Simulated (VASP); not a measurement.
**FeGe: structure and properties in VASP**

What structure and properties does PBE + U give FeGe, and how near are they to the measured ones? The steps: full relaxation (PBE + U), second relaxation and single point with fields (PBE + U). The start is a cell from a database of measured crystal structures.

Program: VASP 6.6.1. Level of theory: PBE, DFT+U (Fe d 5 eV), spin-polarised from a ferromagnetic start; plane waves and PAW (Fe, Ge_d). Results are calculated unless marked as measured.

**Measured values to reproduce.**

“Chiral magnetic excitations in FeGe films” (2016, arxiv:1608.03582) quotes from earlier work for FeGe, cubic B20 (bulk, quoted from earlier work, 290 K): lattice constant a (bulk cubic lattice constant) 4.701 Å [Literature value cited for bulk FeGe].

Report form: the programs' logs are mostly left out.

The database entry behind the starting cell differs from later determinations by our own check (about 0.2 % short), so it need not match the best structure at ambient conditions.

## 1. Set-up

Before any relaxation, the start is as follows. The structure is cubic, space group P2_13 (No. 198). The conventional cell has a = 4.689 Å, b = 4.689 Å, c = 4.689 Å, α = 90.00°, β = 90.00°, γ = 90.00°. Fe has 7 Ge at 2.38 to 2.64 Å nearest. Nearest to Ge lie 7 Fe at 2.38 to 2.64 Å. Farther neighbours are not listed.

## 2. Full relaxation (PBE + U)

Properties are meant for the cell that this level of theory prefers, so cell and atoms are relaxed first (ISIF = 3) until forces and stress are small; EDIFFG sets the threshold. PBE, the usual starting point, adds the gradient of the density. A Hubbard U penalises fractional filling of the localised shell, which semilocal functionals favour.

INCAR reads:

```
SYSTEM = FeGe
PREC = Accurate
ENCUT = 410
EDIFF = 1E-06
NELM = 100
ISMEAR = 0
SIGMA = 0.05
LREAL = .FALSE.
ALGO = Normal
GGA = PE
NBANDS = 65
ISPIN = 2
MAGMOM = 3 3 3 3 0 0 0 0
LDAU = .TRUE.
LDAUTYPE = 2
LDAUL = 2 -1
LDAUU = 5 0
LDAUJ = 0 0
LDAUPRINT = 1
LASPH = .TRUE.
LMAXMIX = 4
LORBIT = 11
LWAVE = .FALSE.
LCHARG = .FALSE.
KPAR = 4
IBRION = 2
NSW = 60
ISIF = 3
EDIFFG = -0.01
```

POSCAR reads:

```
FeGe
1.0
    4.6890000000      0.0000000000      0.0000000000
    0.0000000000      4.6890000000      0.0000000000
    0.0000000000      0.0000000000      4.6890000000
Fe Ge
4 4
Direct
    0.1350000000      0.1350000000      0.1350000000
    0.3650000000      0.8650000000      0.6350000000
    0.6350000000      0.3650000000      0.8650000000
    0.8650000000      0.6350000000      0.3650000000
    0.8420000000      0.8420000000      0.8420000000
    0.6580000000      0.1580000000      0.3420000000
    0.3420000000      0.6580000000      0.1580000000
    0.1580000000      0.3420000000      0.6580000000
```

KPOINTS reads:

```
Automatic mesh
0
Gamma
5 5 5
0 0 0
```

PAW data sets: Fe and Ge_d (PBE family, release 64).

Launch:

```sh
mpirun -np 4 vasp_std
```

Elapsed: 5.9 min, on 4 MPI ranks of Intel Xeon Platinum 8488C (Sapphire Rapids), shared host; peak memory 1 GiB.

The magnetic state follows from one typed start and may not be the lowest. The k-mesh is coarse for a metal. A U on the itinerant d states of such a compound is hard to justify; it moves the bands at the Fermi level and favours large moments. After so large a change of volume the plane waves of the start cell no longer fit, so the final stress carries a basis-set error. The run keeps the 12 symmetry operations of its start, so it cannot find a distortion of lower symmetry.

Relaxation path:

```tsv
step	energy less that of the first step (eV)	largest force (eV/Å)	pressure (GPa)	volume (Å³)
1	0.0000	0.4732	16.49	103.10
2	-0.8439	0.1949	0.27	124.18
3	-0.8427	0.1738	-0.56	126.63
4	-0.8451	0.1830	-0.16	125.28
5	-0.8450	0.1880	0.03	124.81
6	-0.8526	0.1346	0.06	124.71
7	-0.8607	0.0480	0.15	124.53
8	-0.8617	0.0335	0.23	124.45
9	-0.8627	0.0263	0.09	125.07
10	-0.8635	0.0250	0.06	125.88
11	-0.8637	0.0205	-0.22	127.52
12	-0.8640	0.0247	-0.01	126.64
13	-0.8640	0.0226	-0.13	127.09
14	-0.8641	0.0245	-0.04	126.87
15	-0.8641	0.0227	-0.04	126.96
16	-0.8640	0.0227	-0.14	127.03
17	-0.8643	0.0087	0.10	126.38
18	-0.8643	0.0129	0.11	126.60
19	-0.8643	0.0144	-0.05	126.69
20	-0.8643	0.0128	0.07	126.63
21	-0.8643	0.0143	0.02	126.64
22	-0.8644	0.0065	-0.07	126.73
```

```tsv
conventional cell, symmetrised	before	after	change
a (Å)	4.689	5.023	+7.1 %
b (Å)	4.689	5.023	+7.1 %
c (Å)	4.689	5.023	+7.1 %
volume (Å³/atom)	12.89	15.84	+22.9 %
```

The atoms that moved most (Å, as changes of fractional coordinates times the final cell):

```tsv
atom	dx	dy	dz	length
Ge5	0.036	0.036	0.036	0.062
Ge6	-0.036	-0.036	0.036	0.062
Ge7	0.036	-0.036	-0.036	0.062
Ge8	-0.036	0.036	-0.036	0.062
Fe1	0.019	0.019	0.019	0.034
Fe2	-0.019	-0.019	0.019	0.034
Fe3	0.019	-0.019	-0.019	0.034
Fe4	-0.019	0.019	-0.019	0.034
```

Final coordinates:

```xyz
8
Lattice="5.0229 0.0000 0.0000 0.0000 5.0229 0.0000 0.0000 0.0000 5.0229" Properties=species:S:1:pos:R:3 pbc="T T T"
Fe    0.6975    0.6975    0.6975
Fe    1.8140    4.3255    3.2089
Fe    3.2089    1.8140    4.3255
Fe    4.3255    3.2089    1.8140
Ge    4.2653    4.2653    4.2653
Ge    3.2691    0.7576    1.7538
Ge    1.7538    3.2691    0.7576
Ge    0.7576    1.7538    3.2691
```

Numbers from this step:

```yaml
electrons: 88
bands: 65
irreducible_k_points: 11
symmetry_operations: 12
free_energy_toten: -36.12 eV
energy_at_zero_smearing: -36.11 eV
fermi_energy: 6.368 eV
pressure: -0.07350 GPa
moment_of_the_cell_from_the_last_line_of_the_log: 12.09 μB
metallic: yes
scf_cycles_over_all_ionic_steps: 243
```

Spin moment in the PAW sphere by atom:

```tsv
atom	spin moment in the PAW sphere (μB)
Fe1	3.26
Fe2	3.26
Fe3	3.26
Fe4	3.26
Ge5	-0.09
Ge6	-0.09
Ge7	-0.09
Ge8	-0.09
```

It ends with a largest force of 0.007 eV/Å and a pressure of -0.07 GPa. The volume lies +22.9 % from that of the database's start. That is far more than a functional's usual error.

## 3. Second relaxation

A relaxation keeps the plane waves of the cell it began with, so it is repeated from the new cell, on a basis made for it.

INCAR is that of step 2.

POSCAR reads:

```
FeGe
1.0
    5.0229390652      0.0000000000      0.0000000000
    0.0000000000      5.0229390652      0.0000000000
    0.0000000000      0.0000000000      5.0229390652
Fe Ge
4 4
Direct
    0.1388583819      0.1388583819      0.1388583819
    0.3611416181      0.8611416181      0.6388583819
    0.6388583819      0.3611416181      0.8611416181
    0.8611416181      0.6388583819      0.3611416181
    0.8491661320      0.8491661320      0.8491661320
    0.6508338680      0.1508338680      0.3491661320
    0.3491661320      0.6508338680      0.1508338680
    0.1508338680      0.3491661320      0.6508338680
```

KPOINTS is that of step 2.

Launch:

```sh
mpirun -np 4 vasp_std
```

Elapsed: 60 min, on 4 MPI ranks; peak memory 1.3 GiB; 4 h of CPU time.

The steps of the relaxation (22 of 47):

```tsv
step	energy less that of the first step (eV)	largest force (eV/Å)	pressure (GPa)	volume (Å³)
1	0.0000	0.3667	-0.79	126.73
3	-0.0088	0.4519	1.14	126.11
5	-0.0189	0.3911	1.36	125.58
8	-0.0224	0.3702	1.45	125.34
10	-0.2552	0.5719	-1.53	135.02
12	-0.3396	0.4225	-3.14	136.69
14	-0.4830	0.0772	-2.56	136.46
16	-0.5270	0.1062	-0.40	132.17
19	-0.5317	0.0565	-0.17	131.38
21	-0.5318	0.0628	-0.04	131.05
23	-0.5316	0.0753	-0.19	131.20
25	-0.5330	0.0621	0.23	130.52
27	-0.5331	0.0296	0.18	130.82
29	-0.5330	0.0306	0.24	130.71
32	-0.5335	0.0163	-0.09	131.27
34	-0.5334	0.0264	-0.01	131.18
36	-0.5334	0.0266	-0.01	131.19
38	-0.5338	0.0101	-0.03	131.16
40	-0.5336	0.0365	-0.21	131.16
43	-0.5337	0.0137	0.04	130.94
45	-0.5338	0.0107	-0.03	130.96
47	-0.5343	0.0053	-0.09	131.11
```

```tsv
conventional cell, symmetrised	before	after	change
a (Å)	5.023	5.080	+1.1 %
b (Å)	5.023	5.080	+1.1 %
c (Å)	5.023	5.080	+1.1 %
volume (Å³/atom)	15.84	16.39	+3.5 %
```

The atoms that moved most (Å, as changes of fractional coordinates times the final cell):

```tsv
atom	dx	dy	dz	length
Fe2	-0.117	-0.117	0.117	0.202
Fe3	0.117	-0.117	-0.117	0.202
Fe4	-0.117	0.117	-0.117	0.202
Fe1	0.117	0.117	0.117	0.202
Ge5	-0.009	-0.009	-0.009	0.015
Ge6	0.009	0.009	-0.009	0.015
Ge7	-0.009	0.009	0.009	0.015
Ge8	0.009	-0.009	0.009	0.015
```

The relaxed structure:

```cif
data_structure
_symmetry_space_group_name_H-M 'P 1'
_symmetry_Int_Tables_number 1
_cell_length_a 5.0801
_cell_length_b 5.0801
_cell_length_c 5.0801
_cell_angle_alpha 90.000
_cell_angle_beta 90.000
_cell_angle_gamma 90.000
_cell_volume 131.11
loop_
_atom_site_label
_atom_site_type_symbol
_atom_site_fract_x
_atom_site_fract_y
_atom_site_fract_z
_atom_site_occupancy
Fe1 Fe 0.16185 0.16185 0.16185 1
Fe2 Fe 0.33815 0.83815 0.66185 1
Fe3 Fe 0.66185 0.33815 0.83815 1
Fe4 Fe 0.83815 0.66185 0.33815 1
Ge5 Ge 0.84747 0.84747 0.84747 1
Ge6 Ge 0.65253 0.15253 0.34747 1
Ge7 Ge 0.34747 0.65253 0.15253 1
Ge8 Ge 0.15253 0.34747 0.65253 1
```

Numbers from this step:

* free energy (TOTEN): -36.59 eV
* energy at zero smearing: -36.59 eV
* Fermi energy: 6.034 eV
* pressure: -0.08993 GPa
* moment of the cell, from the last line of the log: 11.87 μB
* SCF cycles over all ionic steps: 1649

Spin moment in the PAW sphere by atom:

```tsv
atom	spin moment in the PAW sphere (μB)
Fe1	3.04
Fe2	3.04
Fe3	3.04
Fe4	3.04
Ge5	-0.06
Ge6	-0.06
Ge7	-0.06
Ge8	-0.06
```

It ends with a largest force of 0.005 eV/Å and a pressure of -0.09 GPa.

## 4. Single point with fields (PBE + U)

The relaxed cell gets a fresh self-consistent run, on a basis set for its own volume, to fix the density and to check the remaining stress.

Edit INCAR of step 3 so:

```diff
@@ -23,7 +23,5 @@
 LWAVE = .FALSE.
-LCHARG = .FALSE.
-KPAR = 4
-IBRION = 2
-NSW = 60
-ISIF = 3
-EDIFFG = -0.01
+LCHARG = .TRUE.
+ISIF = 2
+LELF = .TRUE.
+LVHAR = .TRUE.
```

POSCAR reads:

```
FeGe
1.0
    5.0801196656      0.0000000000      0.0000000000
    0.0000000000      5.0801196656      0.0000000000
    0.0000000000      0.0000000000      5.0801196656
Fe Ge
4 4
Direct
    0.1618483824      0.1618483824      0.1618483824
    0.3381516176      0.8381516176      0.6618483824
    0.6618483824      0.3381516176      0.8381516176
    0.8381516176      0.6618483824      0.3381516176
    0.8474702729      0.8474702729      0.8474702729
    0.6525297271      0.1525297271      0.3474702729
    0.3474702729      0.6525297271      0.1525297271
    0.1525297271      0.3474702729      0.6525297271
```

KPOINTS is that of step 3.

Launch:

```sh
mpirun -np 4 vasp_std
```

The job ended after 3.7 min (4 MPI ranks; peak memory 0.67 GiB).

EDIFF was not reached within NELM cycles, so the run counts as unconverged.

At the end rms(c) stands at 4e-03, with no steady fall over the second half of the cycles shown.

## 5. What came out

| Item | Value |
| --- | --- |
| relaxed volume | 16.39 Å³/atom |
| relaxed conventional cell a, b, c | 5.080, 5.080, 5.080 Å |
| space group after relaxing, within 0.02 Å | P2_13 (No. 198) |

What this shows: With PBE + U, FeGe relaxes to 16.39 Å³/atom in space group P2_13. Against the listed cell the volume lies +27.2 %. That is far more than a functional's usual error: the listed cell, the magnetic state or a missing interaction may be at fault. Not obtained: single point with fields (PBE + U), because the run did not converge. Spin-orbit coupling is left out; it would split some degenerate bands. The k-sampling is coarse for a metal, so the Fermi level, moments, pressures and the shape of the cell carry errors. Only the typed magnetic starts were tried, so the magnetic ground state may differ and with it the other results. In such a metal, moments, volume and the states at the Fermi level hinge on the chosen U. No search among competing phases was made, and a listed structure need not be the one stable at ambient conditions. All values are for a static lattice at zero temperature.

Comparison with the measured values:

| quantity | measured | PBE, DFT+U |
| --- | --- | --- |
| lattice constant a (Å) | 4.701 | 5.080 (+8.1 %) |

Measured values from arxiv:1608.03582 (2016).

Verdict: The lattice constant a is off by +8.1 %. The magnetic state of these runs (an ordered one) need not be that of the sample, so the match is not graded. For lattice constants the calculation has a static lattice, without zero-point motion or thermal expansion (measured at up to 290 K).

[Lines on the potential files, build, host, timing and source positions are cut from VASP's logs without a mark.]

[Logs are printed without paths, hosts, clocks, repeated set-up lines and the standing remarks that a program may print on its own settings, such as how far it seeks lower states.]

[Hosts, paths, dates, database ids (printed as entryN), source tags and the programs' standing remarks are cut or masked in the printed files.]

[A measured line is paired with the nearest computed mode of its activity, which favours agreement.]

[In band tables of VASP the shares of atoms and orbitals are scaled to a sum of 1 inside the atoms' spheres.]
